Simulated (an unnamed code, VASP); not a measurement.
# BeS: VASP beside the unnamed code

One calculation is typed for both programs; each brings its own data sets. How far apart do they land? The cell is taken from a series of runs on this material, whose earlier steps may have relaxed, scaled, displaced or heated it; both programs get it as it stands.

Program: the unnamed code. Level of theory: plane waves, with VASP 6.6.1 beside it; PBE. Results are calculated unless marked as measured.

**1. Set-up**

It takes space group F-43m (No. 216, cubic). Conventional cell: a = 4.876 Å, b = 4.876 Å, c = 4.876 Å, α = 90.00°, β = 90.00°, γ = 90.00°. Nearest to Be lie 4 S at 2.11 Å. S has 4 Be at 2.11 Å nearest. Farther neighbours and most contacts between anions are not listed.

As a file:

```xyz
2
Lattice="0.0000 2.4380 2.4380 2.4380 0.0000 2.4380 2.4380 2.4380 0.0000" Properties=species:S:1:pos:R:3 pbc="T T T"
Be    0.0000    0.0000    0.0000
S     1.2190    1.2190    1.2190
```

**2. VASP: zone-centre phonons, PBE**

Second derivatives magnify differences that forces hide, and they need a tight electronic threshold.

Lines of VASP's logs that name or quote its potential files are left out.

INCAR reads:

```
SYSTEM = BeS
PREC = Accurate
ENCUT = 600
EDIFF = 1E-08
NELM = 120
ISMEAR = 0
SIGMA = 0.01
LREAL = .FALSE.
ALGO = Normal
GGA = PE
NBANDS = 10
LORBIT = 11
LWAVE = .FALSE.
LCHARG = .FALSE.
ISIF = 2
IBRION = 8
LEPSILON = .TRUE.
LASPH = .TRUE.
GGA_COMPAT = .FALSE.
EFERMI = MIDGAP
KPAR = 2
```

POSCAR reads:

```
BeS
1.0
    0.0000000000      2.4380063198      2.4380063198
    2.4380063198      0.0000000000      2.4380063198
    2.4380063198      2.4380063198      0.0000000000
Be S
1 1
Direct
    0.0000000000      0.0000000000      0.0000000000
    0.2500000000      0.2500000000      0.2500000000
```

KPOINTS reads:

```
Automatic mesh
0
Gamma
8 8 8
0 0 0
```

The projector-augmented-wave data sets are Be and S (PBE family, release 64).

Launch:

```bash
$ mpirun -np 2 vasp_std
```

Numbers of over 12 decimals in the logs are rounded to 6 here.

What it wrote:

```text
[banner, memory and clock lines left out]
running    2 mpi-ranks, on    1 nodes
 distrk:  each k-point on    1 cores,    2 groups
 distr:  one band on    1 cores,    1 groups

 POSCAR found type information on POSCAR BeS
 POSCAR found :  2 types and       2 ions
 LDA part: xc-table for (Slater+PW92), standard interpolation
 POSCAR, INCAR and KPOINTS ok, starting setup
 FFT: planning ... GRIDC
 FFT: planning ... GRID_SOFT
 FFT: planning ... GRID
 WAVECAR not read
 entering main loop
       N       E                     dE             d eps       ncg     rms          rms(c)
DAV:   1     0.230733716040E+02    0.23073E+02   -0.41603E+03   580   0.763E+02
DAV:   2    -0.887707504243E+01   -0.31950E+02   -0.30358E+02   800   0.124E+02
DAV:   3    -0.101721989286E+02   -0.12951E+01   -0.12930E+01   738   0.264E+01
DAV:   4    -0.101802495467E+02   -0.80506E-02   -0.80486E-02   782   0.239E+00
DAV:   5    -0.101803018213E+02   -0.52275E-04   -0.52273E-04   730   0.168E-01    0.553E+00
DAV:   6    -0.100502604755E+02    0.13004E+00   -0.12587E-01   650   0.179E+00    0.378E+00
DAV:   7    -0.100121573791E+02    0.38103E-01   -0.11612E-01   706   0.192E+00    0.101E+00
DAV:   8    -0.100133995375E+02   -0.12422E-02   -0.66402E-03   784   0.440E-01    0.140E-01
DAV:   9    -0.100134980555E+02   -0.98518E-04   -0.50783E-04   742   0.152E-01    0.270E-02
DAV:  10    -0.100135423947E+02   -0.44339E-04   -0.81085E-05   710   0.544E-02    0.101E-02
DAV:  11    -0.100135472223E+02   -0.48276E-05   -0.17090E-05   694   0.229E-02    0.842E-03
DAV:  12    -0.100135474944E+02   -0.27211E-06   -0.42646E-07   706   0.485E-03    0.286E-03
DAV:  13    -0.100135476632E+02   -0.16882E-06   -0.14792E-07   674   0.215E-03    0.319E-03
DAV:  14    -0.100135476003E+02    0.62871E-07   -0.16840E-08   542   0.651E-04    0.710E-04
DAV:  15    -0.100135475923E+02    0.79929E-08   -0.20540E-09   368   0.281E-04
   1 F= -.10013548E+02 E0= -.10013548E+02  d E =0.000000E+00
 Linear response reoptimize wavefunctions to high precision
DAV:   1    -0.100135475902E+02    0.21492E-08   -0.25199E-10   466   0.113E-04
DAV:   2    -0.100135475902E+02    0.54570E-11   -0.19419E-11   344   0.352E-05
 Linear response G [H, r] |phi>, progress :
  Direction:   1
       N       E                     dE             d eps       ncg     rms
RMM:   1    -0.384986551922E+02   -0.38499E+02   -0.37549E+01  1422   0.461E+01
RMM:   2    -0.315644405587E+02    0.69342E+01   -0.22960E+00   971   0.108E+01
RMM:   3    -0.315821157964E+02   -0.17675E-01   -0.30806E-02  1009   0.160E+00
RMM:   4    -0.315829820010E+02   -0.86620E-03    0.45067E-03  1024   0.248E-01
RMM:   5    -0.315835026435E+02   -0.52064E-03    0.36500E-04  1033   0.390E-02
RMM:   6    -0.315835311584E+02   -0.28515E-04    0.11355E-04  1049   0.727E-03
RMM:   7    -0.315835422278E+02   -0.11069E-04    0.43654E-06  1055   0.154E-03
RMM:   8    -0.315835430870E+02   -0.85920E-06   -0.34842E-06  1004   0.556E-04
RMM:   9    -0.315835430893E+02   -0.23245E-08   -0.41911E-06   839   0.374E-04
RMM:  10    -0.315835430546E+02    0.34741E-07   -0.38491E-06   815   0.338E-04
RMM:  11    -0.315835430609E+02   -0.63552E-08    0.39713E-06   719   0.336E-04
RMM:  12    -0.315835430550E+02    0.59192E-08    0.15868E-05   582   0.335E-04
RMM:  13    -0.315835430566E+02   -0.16063E-08    0.15131E-05   515   0.336E-04
 Linear response G [H, r] |phi>, progress :
  Direction:   2
       N       E                     dE             d eps       ncg     rms
RMM:   1    -0.359679464021E+02   -0.35968E+02   -0.27320E+01  1414   0.452E+01
RMM:   2    -0.326052389362E+02    0.33627E+01   -0.17958E+00   964   0.101E+01
RMM:   3    -0.326276092549E+02   -0.22370E-01   -0.24709E-02  1005   0.152E+00
RMM:   4    -0.326285670568E+02   -0.95780E-03    0.45840E-03  1016   0.240E-01
RMM:   5    -0.326290842223E+02   -0.51717E-03    0.37348E-04  1035   0.391E-02
RMM:   6    -0.326291125167E+02   -0.28294E-04    0.12392E-04  1051   0.737E-03
RMM:   7    -0.326291235176E+02   -0.11001E-04    0.15296E-05  1049   0.162E-03
RMM:   8    -0.326291243891E+02   -0.87150E-06    0.71549E-06  1006   0.617E-04
RMM:   9    -0.326291249331E+02   -0.54396E-06    0.95035E-07   836   0.432E-04
RMM:  10    -0.326291248849E+02    0.48177E-07    0.94507E-07   822   0.399E-04
RMM:  11    -0.326291249314E+02   -0.46510E-07    0.17683E-05   721   0.397E-04
RMM:  12    -0.326291249534E+02   -0.21976E-07   -0.71407E-05   601   0.394E-04
 Linear response G [H, r] |phi>, progress :
  Direction:   3
       N       E                     dE             d eps       ncg     rms
RMM:   1    -0.253034483164E+02   -0.25303E+02    0.76391E+01  1377   0.448E+01
RMM:   2    -0.224470451383E+02    0.28564E+01   -0.22909E+00   951   0.101E+01
RMM:   3    -0.224536971285E+02   -0.66520E-02   -0.50538E-02   971   0.164E+00
RMM:   4    -0.224538281888E+02   -0.13106E-03   -0.94481E-04  1000   0.253E-01
RMM:   5    -0.224538450319E+02   -0.16843E-04   -0.32657E-05  1027   0.394E-02
[...]
RMM:   3    -0.448667609154E+00   -0.73493E-04   -0.14733E-04   966   0.742E-02
RMM:   4    -0.448668803504E+00   -0.11943E-05   -0.28123E-06  1000   0.113E-02
RMM:   5    -0.448668844139E+00   -0.40634E-07   -0.66062E-08   992   0.158E-03
RMM:   6    -0.448668845330E+00   -0.11911E-08   -0.19740E-09   931   0.256E-04
[...]
RMM:  13    -0.379293717171E+00    0.91029E-07    0.32491E-08  1191   0.446E-05    0.355E-06
 change of polarisation eV/A/(eV/A) component  1 :     0.686     0.159     0.095
 dielectric tensor                  component  1 :     5.285     0.992     0.594
 Linear response to external field, progress :
  Direction:   2
       N       E                     dE             d eps       ncg     rms          rms(c)
RMM:   1    -0.374153936552E+00   -0.37415E+00   -0.13507E+00  4382   0.275E+00
RMM:   2    -0.380474333350E+00   -0.63204E-02   -0.51741E-03  3130   0.505E-01    0.139E+00
RMM:   3    -0.353768129384E+00    0.26706E-01   -0.24455E-02  3075   0.785E-01    0.750E-01
RMM:   4    -0.366458829833E+00   -0.12691E-01   -0.13157E-02  3205   0.609E-01    0.234E-01
RMM:   5    -0.378751798542E+00   -0.12293E-01   -0.44383E-04  3151   0.164E-01    0.585E-02
RMM:   6    -0.378627946705E+00    0.12385E-03   -0.45064E-06  3350   0.167E-02    0.404E-02
RMM:   7    -0.379223516722E+00   -0.59557E-03   -0.11969E-05  3167   0.216E-02    0.172E-03
RMM:   8    -0.379274081704E+00   -0.50565E-04   -0.36329E-07  3383   0.325E-03    0.671E-04
RMM:   9    -0.379295680942E+00   -0.21599E-04   -0.16265E-07  3298   0.131E-03    0.853E-04
RMM:  10    -0.379294888370E+00    0.79257E-06   -0.75072E-08  3456   0.321E-04    0.898E-05
RMM:  11    -0.379293524002E+00    0.13644E-05   -0.50429E-08  3283   0.121E-04    0.143E-05
RMM:  12    -0.379293577857E+00   -0.53855E-07   -0.10369E-08  1824   0.420E-05    0.122E-05
RMM:  13    -0.379293491690E+00    0.86167E-07   -0.51788E-09  1186   0.439E-05    0.349E-06
 change of polarisation eV/A/(eV/A) component  2 :     0.149     0.686     0.078
 dielectric tensor                  component  2 :     0.929     5.285     0.488
 Linear response to external field, progress :
  Direction:   3
       N       E                     dE             d eps       ncg     rms          rms(c)
RMM:   1    -0.374123287025E+00   -0.37412E+00   -0.13504E+00  4380   0.275E+00
RMM:   2    -0.380474395071E+00   -0.63511E-02   -0.51743E-03  3133   0.505E-01    0.139E+00
RMM:   3    -0.353767243992E+00    0.26707E-01   -0.24436E-02  3075   0.785E-01    0.750E-01
RMM:   4    -0.366458602037E+00   -0.12691E-01   -0.13150E-02  3201   0.609E-01    0.234E-01
RMM:   5    -0.378752525621E+00   -0.12294E-01   -0.44307E-04  3149   0.164E-01    0.586E-02
RMM:   6    -0.378628831200E+00    0.12369E-03   -0.43656E-06  3351   0.167E-02    0.407E-02
RMM:   7    -0.379223241901E+00   -0.59441E-03   -0.11987E-05  3172   0.216E-02    0.176E-03
RMM:   8    -0.379273827244E+00   -0.50585E-04   -0.28068E-07  3384   0.325E-03    0.676E-04
RMM:   9    -0.379295645740E+00   -0.21818E-04   -0.97551E-08  3309   0.132E-03    0.867E-04
RMM:  10    -0.379294934045E+00    0.71169E-06   -0.63918E-09  3452   0.326E-04    0.923E-05
RMM:  11    -0.379293538559E+00    0.13955E-05    0.81514E-09  3299   0.123E-04    0.147E-05
RMM:  12    -0.379293601745E+00   -0.63186E-07   -0.13175E-08  1834   0.426E-05    0.120E-05
RMM:  13    -0.379293510745E+00    0.91000E-07   -0.55350E-10  1193   0.446E-05    0.360E-06
 change of polarisation eV/A/(eV/A) component  3 :     0.116     0.138     0.686
 dielectric tensor                  component  3 :     0.725     0.862     5.285
 Linear response DOF=           2
 Linear response progress:
  Degree of freedom:   1/  2
       N       E                     dE             d eps       ncg     rms          rms(c)
RMM:   1    -0.941880797289E-02   -0.94188E-02   -0.89876E-03  4563   0.646E-01
RMM:   2    -0.812448125905E-02    0.12943E-02   -0.64462E-04  3079   0.163E-01    0.823E-02
RMM:   3    -0.806935538094E-02    0.55126E-04   -0.85276E-05  3169   0.450E-02    0.463E-02
RMM:   4    -0.813335804090E-02   -0.64003E-04   -0.10681E-04  3037   0.476E-02    0.684E-03
RMM:   5    -0.813142144385E-02    0.19366E-05   -0.32313E-05  3248   0.103E-02    0.147E-03
RMM:   6    -0.812768974060E-02    0.37317E-05    0.38622E-07  3237   0.241E-03    0.626E-04
RMM:   7    -0.812491175243E-02    0.27780E-05    0.17574E-07  3224   0.104E-03    0.127E-04
RMM:   8    -0.812483928394E-02    0.72468E-07   -0.25487E-07  3347   0.169E-04    0.247E-05
RMM:   9    -0.812476801077E-02    0.71273E-07    0.26182E-07  3341   0.376E-05    0.888E-06
RMM:  10    -0.812477298051E-02   -0.49697E-08    0.20465E-07  3390   0.150E-05    0.306E-06
RMM:  11    -0.812477462521E-02   -0.16447E-08    0.18926E-07  3370   0.773E-06    0.551E-07
RMM:  12    -0.812477499259E-02   -0.36738E-09    0.21805E-07  2441   0.479E-06    0.163E-07
RMM:  13    -0.812477482135E-02    0.17124E-09    0.22472E-07  1796   0.477E-06    0.304E-08
 first order change of Fermi-energy  -0.11091E+01
 force on displaced ion       1 direction 1 :  -8.031   0.000   0.000
 Born effective charge ion    1 direction 1 :   1.627   0.000   0.000
 Linear response progress:
  Degree of freedom:   2/  2
       N       E                     dE             d eps       ncg     rms          rms(c)
RMM:   1    -0.101901126699E+00   -0.10190E+00    0.26099E-02  4149   0.217E+00
RMM:   2    -0.101394324066E+00    0.50680E-03   -0.87360E-04  3032   0.276E-01    0.134E-01
RMM:   3    -0.101993463904E+00   -0.59914E-03   -0.53546E-05  3130   0.590E-02    0.728E-02
RMM:   4    -0.102789063562E+00   -0.79560E-03   -0.63641E-05  3084   0.462E-02    0.163E-02
RMM:   5    -0.102813219804E+00   -0.24156E-04   -0.67956E-06  3221   0.153E-02    0.850E-03
RMM:   6    -0.102811777795E+00    0.14420E-05    0.31410E-07  3335   0.188E-03    0.733E-03
RMM:   7    -0.102815763398E+00   -0.39856E-05    0.53181E-08  3133   0.175E-03    0.955E-04
RMM:   8    -0.102812665111E+00    0.30983E-05    0.22194E-07  3330   0.426E-04    0.179E-04
RMM:   9    -0.102811949179E+00    0.71593E-06    0.34307E-07  3333   0.184E-04    0.121E-05
RMM:  10    -0.102811897729E+00    0.51450E-07    0.97115E-08  3453   0.528E-05    0.247E-05
RMM:  11    -0.102811943786E+00   -0.46057E-07    0.22582E-07  3450   0.301E-05    0.466E-06
RMM:  12    -0.102811940496E+00    0.32902E-08    0.12737E-07  3241   0.250E-05    0.270E-06
RMM:  13    -0.102811947705E+00   -0.72090E-08    0.12103E-07  2884   0.244E-05    0.237E-07
RMM:  14    -0.102811948447E+00   -0.74192E-09    0.11746E-07  2004   0.240E-05    0.504E-08
 first order change of Fermi-energy   0.11095E+01
 force on displaced ion       2 direction 1 :  -8.031   0.000   0.000
 Born effective charge ion    2 direction 1 :  -1.635   0.000   0.000
 Born effective charges drift removed
 Linear response finished
```

From OUTCAR (step 2):

```text
ion  position               nearest neighbor table
   1  0.000  0.000  0.000-   2 2.11   2 2.11   2 2.11   2 2.11
   2  0.250  0.250  0.250-   1 2.11   1 2.11   1 2.11   1 2.11

  LATTYP: Found a face centered cubic cell.
 ALAT       =     4.8760126396

 Subroutine GETGRP returns: Found 24 space group operations
 (whereof 24 operations were pure point group operations)

The static configuration has the point symmetry T_d .

 Found     29 irreducible k-points:

   k-points           NKPTS =     29   k-points in BZ     NKDIM =     29   number of bands    NBANDS=     10

   dimension x,y,z NGX =    28 NGY =   28 NGZ =   28
   dimension x,y,z NGXF=    56 NGYF=   56 NGZF=   56

   ENCUT  =  600.0 eV  44.10 Ry    6.64 a.u.   6.89  6.89  6.89*2*pi/ulx,y,z

   NELECT =       8.0000    total number of electrons

 k-points in reciprocal lattice and weights: Automatic mesh
   0.00000000  0.00000000  0.00000000       0.002
   0.12500000  0.00000000  0.00000000       0.016
   0.25000000  0.00000000  0.00000000       0.016
   0.37500000  0.00000000  0.00000000       0.016
   0.50000000  0.00000000  0.00000000       0.008
   0.12500000  0.12500000  0.00000000       0.012
   0.25000000  0.12500000  0.00000000       0.047
   0.37500000  0.12500000  0.00000000       0.047
   0.50000000  0.12500000  0.00000000       0.047
[...]
-0.37500000  0.50000000  0.12500000       0.023
  -0.25000000  0.50000000  0.25000000       0.012

 average (electrostatic) potential at core
       1 -34.6182       2 -86.3186

  Total        0.0084185      0.0084185      0.0084185      0.0000000     -0.0000000     -0.0000000
  in kB        0.4653822      0.4653822      0.4653822      0.0000000     -0.0000000     -0.0000000
  external PRESSURE =       0.4653822 kB  Pullay stress =       0.0000000 kB

  energy-cutoff  :      600.00
  volume of cell :       28.98
      direct lattice vectors                 reciprocal lattice vectors
     0.000000000  2.438006320  2.438006320    -0.205085605  0.205085605  0.205085605
     2.438006320  0.000000000  2.438006320     0.205085605 -0.205085605  0.205085605
     2.438006320  2.438006320  0.000000000     0.205085605  0.205085605 -0.205085605

 POSITION                                       TOTAL-FORCE (eV/Angst)
 -----------------------------------------------------------------------------------
      0.00000      0.00000      0.00000        -0.000000     -0.000000     -0.000000
      1.21900      1.21900      1.21900         0.000000      0.000000      0.000000
 -----------------------------------------------------------------------------------
    total drift:                               -0.000000     -0.000000     -0.000000

 MACROSCOPIC STATIC DIELECTRIC TENSOR (including local field effects in DFT)
 ------------------------------------------------------
           5.284646    -0.000000    -0.000000
           0.000000     5.284646    -0.000000
           0.000000     0.000000     5.284646
 ------------------------------------------------------

 PIEZOELECTRIC TENSOR (including local field effects)  for field in x, y, z        (C/m^2)
          XX          YY          ZZ          XY          YZ          ZX
  --------------------------------------------------------------------------------
  x    -0.00000     0.00000     0.00000     0.00000    -0.64565     0.00000
  y     0.00000    -0.00000     0.00000    -0.00000    -0.00000    -0.64565
  z     0.00000     0.00000     0.00000    -0.64565    -0.00000     0.00000

 BORN EFFECTIVE CHARGES (including local field effects) (in |e|, cummulative output)
 ---------------------------------------------------------------------------------
 ion    1
    1     1.63078     0.00000     0.00000
    2    -0.00000     1.63078    -0.00000
    3     0.00000    -0.00000     1.63078
 ion    2
    1    -1.63078    -0.00000    -0.00000
    2     0.00000    -1.63078     0.00000
    3    -0.00000     0.00000    -1.63078

 Eigenvectors and eigenvalues of the dynamical matrix
 ----------------------------------------------------

   1 f  =   16.703138 THz   104.948912 2PiTHz  557.156717 cm-1    69.078598 meV
             X         Y         Z           dx          dy          dz
      0.000000  0.000000  0.000000     0.404460    0.785500    0.000000
      1.219003  1.219003  1.219003    -0.214429   -0.416440    0.000000

   2 f  =   16.703138 THz   104.948912 2PiTHz  557.156717 cm-1    69.078598 meV
             X         Y         Z           dx          dy          dz
      0.000000  0.000000  0.000000     0.785500   -0.404460   -0.000000
      1.219003  1.219003  1.219003    -0.416440    0.214429    0.000000

   3 f  =   16.703138 THz   104.948912 2PiTHz  557.156717 cm-1    69.078598 meV
             X         Y         Z           dx          dy          dz
      0.000000  0.000000  0.000000     0.000000   -0.000000   -0.883514
      1.219003  1.219003  1.219003     0.000000   -0.000000    0.468404

   4 f/i=    0.000088 THz     0.000553 2PiTHz    0.002934 cm-1     0.000364 meV
             X         Y         Z           dx          dy          dz
      0.000000  0.000000  0.000000    -0.017711    0.051828   -0.465191
      1.219003  1.219003  1.219003    -0.033408    0.097760   -0.877454

   5 f/i=    0.000088 THz     0.000553 2PiTHz    0.002934 cm-1     0.000364 meV
             X         Y         Z           dx          dy          dz
      0.000000  0.000000  0.000000    -0.132082    0.446051    0.054725
      1.219003  1.219003  1.219003    -0.249136    0.841353    0.103223

   6 f/i=    0.000088 THz     0.000553 2PiTHz    0.002934 cm-1     0.000364 meV
             X         Y         Z           dx          dy          dz
      0.000000  0.000000  0.000000     0.449047    0.133245   -0.002252
      1.219003  1.219003  1.219003     0.847002    0.251330   -0.004247

 MACROSCOPIC STATIC DIELECTRIC TENSOR IONIC CONTRIBUTION
 ------------------------------------------------------
           2.067449     0.000000     0.000000
           0.000000     2.067449    -0.000000
           0.000000    -0.000000     2.067449
 ------------------------------------------------------

 ELASTIC MODULI CONTR FROM IONIC RELAXATION (kBar)
 Direction    XX          YY          ZZ          XY          YZ          ZX
 --------------------------------------------------------------------------------
 XX          -0.0000     -0.0000     -0.0000      0.0000      0.0000      0.0000
 YY          -0.0000     -0.0000     -0.0000      0.0000      0.0000      0.0000
 ZZ          -0.0000     -0.0000     -0.0000      0.0000      0.0000      0.0000
 XY           0.0000      0.0000      0.0000   -102.6852      0.0000      0.0000
 YZ           0.0000      0.0000      0.0000      0.0000   -102.6852      0.0000
 ZX           0.0000      0.0000      0.0000      0.0000      0.0000   -102.6852
 --------------------------------------------------------------------------------

 PIEZOELECTRIC TENSOR IONIC CONTR  for field in x, y, z        (C/m^2)
          XX          YY          ZZ          XY          YZ          ZX
  --------------------------------------------------------------------------------
  x    -0.00000    -0.00000    -0.00000     0.00000     0.43355     0.00000
  y    -0.00000    -0.00000    -0.00000    -0.00000    -0.00000     0.43355
  z    -0.00000    -0.00000    -0.00000     0.43355     0.00000    -0.00000
```

[end of part 1 of 2]

[Lines on the potential files, build, host, timing and source positions are cut from VASP's logs without a mark.]

[Logs are printed without paths, hosts, clocks, repeated set-up lines and the standing remarks that a program may print on its own settings, such as how far it seeks lower states.]

[Hosts, paths, dates, database ids (printed as entryN), source tags and the programs' standing remarks are cut or masked in the printed files.]

[VASP runs that did not converge can be left out without a line of their own.]
